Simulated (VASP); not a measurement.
# Si (I4_1/amd) in VASP: further runs, part 2 of 2

VASP 6.6.1. The steps go on from the part before.

### Step 6. Single point, PBE

INCAR

```
SYSTEM = Si
PREC = Accurate
ENCUT = 500
EDIFF = 1E-6
ISMEAR = 1
SIGMA = 0.025
LREAL = .FALSE.
LASPH = .TRUE.
NELM = 120
ALGO = Normal
ISIF = 2
LWAVE = .FALSE.
LCHARG = .FALSE.
GGA = PE
NBANDS = 11
GGA_COMPAT = .FALSE.
```

KPOINTS

```
Automatic mesh
0
G
  14 14 14
  0 0 0
```

POSCAR

```
Si
1.0
   -2.3713700000      2.3713700000      1.3292650000
    2.3713700000     -2.3713700000      1.3292650000
    2.3713700000      2.3713700000     -1.3292650000
Si
2
Direct
    0.2500000000      0.7500000000      0.5000000000
    0.5000000000      0.5000000000      0.0000000000
```

Potentials or basis: VASP PAW PBE potentials, release 64 (Si).

Command:

```sh
> cat potpaw_PBE.64/Si/POTCAR > POTCAR
> mpirun -np 1 vasp_std > vasp.out
```

OUTCAR:

```text
SYSTEM = Si
   PREC = Accurate
   ENCUT = 500
   EDIFF = 1E-6
   ISMEAR = 1
   LREAL = .FALSE.
   LASPH = .TRUE.
   NELM = 120
   ISIF = 2
   GGA = PE

 ion  position               nearest neighbor table
   1  0.250  0.750  0.500-   2 2.46   2 2.46   2 2.46   2 2.46   2 3.10   2 3.10   2 3.10   2 3.10

   2  0.500  0.500  0.000-   1 2.46   1 2.46   1 2.46   1 2.46   1 3.10   1 3.10   1 3.10   1 3.10

  LATTYP: Found a body centered tetragonal cell.
 ALAT       =     4.7427400000
 C/A-ratio  =     0.5605472786

  Lattice vectors:

 A1 = (  -2.3713700000,   2.3713700000,   1.3292650000)
 A2 = (   2.3713700000,  -2.3713700000,   1.3292650000)
 A3 = (   2.3713700000,   2.3713700000,  -1.3292650000)

Analysis of symmetry for initial positions (statically):
=====================================================================
 Subroutine PRICEL returns:
 Original cell was already a primitive cell.

 Routine SETGRP: Setting up the symmetry group for a
 body centered tetragonal supercell.

 Subroutine GETGRP returns: Found 16 space group operations
 (whereof  8 operations were pure point group operations)
 out of a pool of 16 trial point group operations.

The static configuration has the point symmetry D_2d.
 The point group associated with its full space group is D_4h.

Analysis of symmetry for dynamics (positions and initial velocities):
=====================================================================
 Subroutine PRICEL returns:
 Original cell was already a primitive cell.

 Routine SETGRP: Setting up the symmetry group for a
 body centered tetragonal supercell.

 Subroutine GETGRP returns: Found 16 space group operations
 (whereof  8 operations were pure point group operations)
 out of a pool of 16 trial point group operations.

The dynamic configuration has the point symmetry D_2d.
 The point group associated with its full space group is D_4h.

 Subroutine INISYM returns: Found 16 space group operations
 (whereof  8 operations are pure point group operations),
 and found     1 'primitive' translations
[... 121 lines left out ...]
   LHFCALC =     F    Hartree Fock is set to
   AEXX    =    0.0000 exact exchange contribution
   IVDW    =     0    specifies the selected vdW correction
   LEPSILON=     F    determine dielectric tensor
   LRPA    =     F    only Hartree local field effects (RPA)
 non-spin polarized calculation
 Methfessel and Paxton  Order N= 1 SIGMA  =   0.03
  energy-cutoff  :      500.00
  volume of cell :       29.90
 maximum number of plane-waves:       781
   NGX = 13   NGY = 13   NGZ = 13

 number of electron       8.0000000 magnetization

 Free energy of the ion-electron system (eV)
  ---------------------------------------------------
  ext. energy  EPLUGINS =         0.00000000
  ---------------------------------------------------
  free energy    TOTEN  =       -10.25721001 eV

  energy without entropy =      -10.25725136  energy(sigma->0) =      -10.25722379

 E-fermi :   9.4200     XC(G=0): -10.9837

 val. band max:        9.3919684369   @ k =  -0.2857   0.2857   0.2143
 cond. band min:       9.4202225901   @ k =   0.0714   0.0714   0.0714
 fundamental gap:      0.0282541531
 Fermi energy:         9.4199850852

 k-point     1 :       0.0000    0.0000    0.0000
  band No.  band energies     occupation
      1      -4.5098      2.00000
      2       6.9507      2.00000
      3       6.9507      2.00000
      4       7.6545      2.00000
      5      10.9520      0.00000
      6      16.9165      0.00000
      7      18.5316      0.00000
      8      18.5436      0.00000
      9      18.5436      0.00000
     10      19.6542      0.00000
     11      20.1246      0.00000
[... 309 lines left out ...]
 k-point    24 :       0.2857    0.1429    0.0000
  band No.  band energies     occupation
      1      -0.1881      2.00000
      2       5.1969      2.00000
      3       6.5368      2.00000
      4       7.0271      2.00000
      5       9.6251     -0.00000
      6      11.6628      0.00000
      7      12.6305      0.00000
      8      14.4100      0.00000
      9      17.2014      0.00000
     10      18.3785      0.00000
     11      21.2447      0.00000

 [... further k-points ...]

------------------------ aborting loop because EDIFF is reached ----------------------------------------

  FORCE on cell =-STRESS in cart. coord.  units (eV):
  Direction    XX          YY          ZZ          XY          YZ          ZX
  --------------------------------------------------------------------------------------
  -------------------------------------------------------------------------------------
  Total        0.6522825      0.6522825      0.3840407      0.0000000      0.0000000      0.0000000
  in kB       34.9523289     34.9523289     20.5786848      0.0000000      0.0000000      0.0000000
  external PRESSURE =      30.1611142 kB  Pullay stress =       0.0000000 kB

 VOLUME and BASIS-vectors are now :
 -----------------------------------------------------------------------------
  energy-cutoff  :      500.00
  volume of cell :       29.90
      direct lattice vectors                 reciprocal lattice vectors
    -2.371370000  2.371370000  1.329265000     0.000000000  0.210848581  0.376147721
     2.371370000 -2.371370000  1.329265000     0.210848581  0.000000000  0.376147721
     2.371370000  2.371370000 -1.329265000     0.210848581  0.210848581  0.000000000

 POSITION                                       TOTAL-FORCE (eV/Angst)
 -----------------------------------------------------------------------------------
      2.37137      0.00000      0.66463        -0.000000      0.000000      0.000000
      0.00000      0.00000      1.32926         0.000000     -0.000000     -0.000000
 -----------------------------------------------------------------------------------
    total drift:                                0.000000      0.000000      0.000000

  FREE ENERGIE OF THE ION-ELECTRON SYSTEM (eV)
  ---------------------------------------------------
  free  energy   TOTEN  =       -10.2572100098 eV

  energy  without entropy=      -10.2572513584  energy(sigma->0) =      -10.25722379
```

Wall time 26 s (1 thread of Intel Xeon 6975P-C (Granite Rapids), shared host); peak memory 0.19 GiB.

Results:

* Free energy: -10.2572 eV
* Pressure: 3.0 GPa
* Band gap on the k mesh: zero (bands 4 and 5 overlap by 6.44 eV)

Levels at points of the mesh, in eV from the Fermi level:
```tsv
k point	band 1	band 2	band 3	band 4	band 5	band 6	band 7	band 8
(0.00, 0.00, 0.00)	-13.93	-2.47	-2.47	-1.77	1.53	7.50	9.11	9.12
(0.50, 0.00, 0.00)	-7.78	-6.93	-2.13	-1.86	-1.51	1.02	4.58	5.51
(0.50, 0.50, 0.00)	-10.76	-10.76	0.39	0.39	2.74	2.74	8.12	8.12
(0.50, 0.50, 0.50)	-8.28	-8.28	-6.89	-6.89	5.49	5.49	13.33	13.33
```

Caveat: the cell stands under pressure.

### Step 7. Overview

```csv
smearing,gap on the mesh (eV),pressure (GPa)
methfessel-paxton 0.25 eV,none,3.1
methfessel-paxton 0.15 eV,none,3.1
methfessel-paxton 0.1 eV,none,3.1
methfessel-paxton 0.05 eV,none,3.0
methfessel-paxton 0.025 eV,none,3.0
```

Alike in all rows: task single point; level PBE; potentials or basis VASP PAW PBE potentials, release 64 (Si); no spin polarisation; cell as given; k mesh 14 × 14 × 14; cutoff (eV) 500.

Caveats: the cell stands under pressure; so wide a smearing shifts energies and pressures (at least some runs).

Absolute energies hang on the potentials; compare differences alone.

The gap in the log of VASP goes by the Fermi energy; the results here count the filled bands.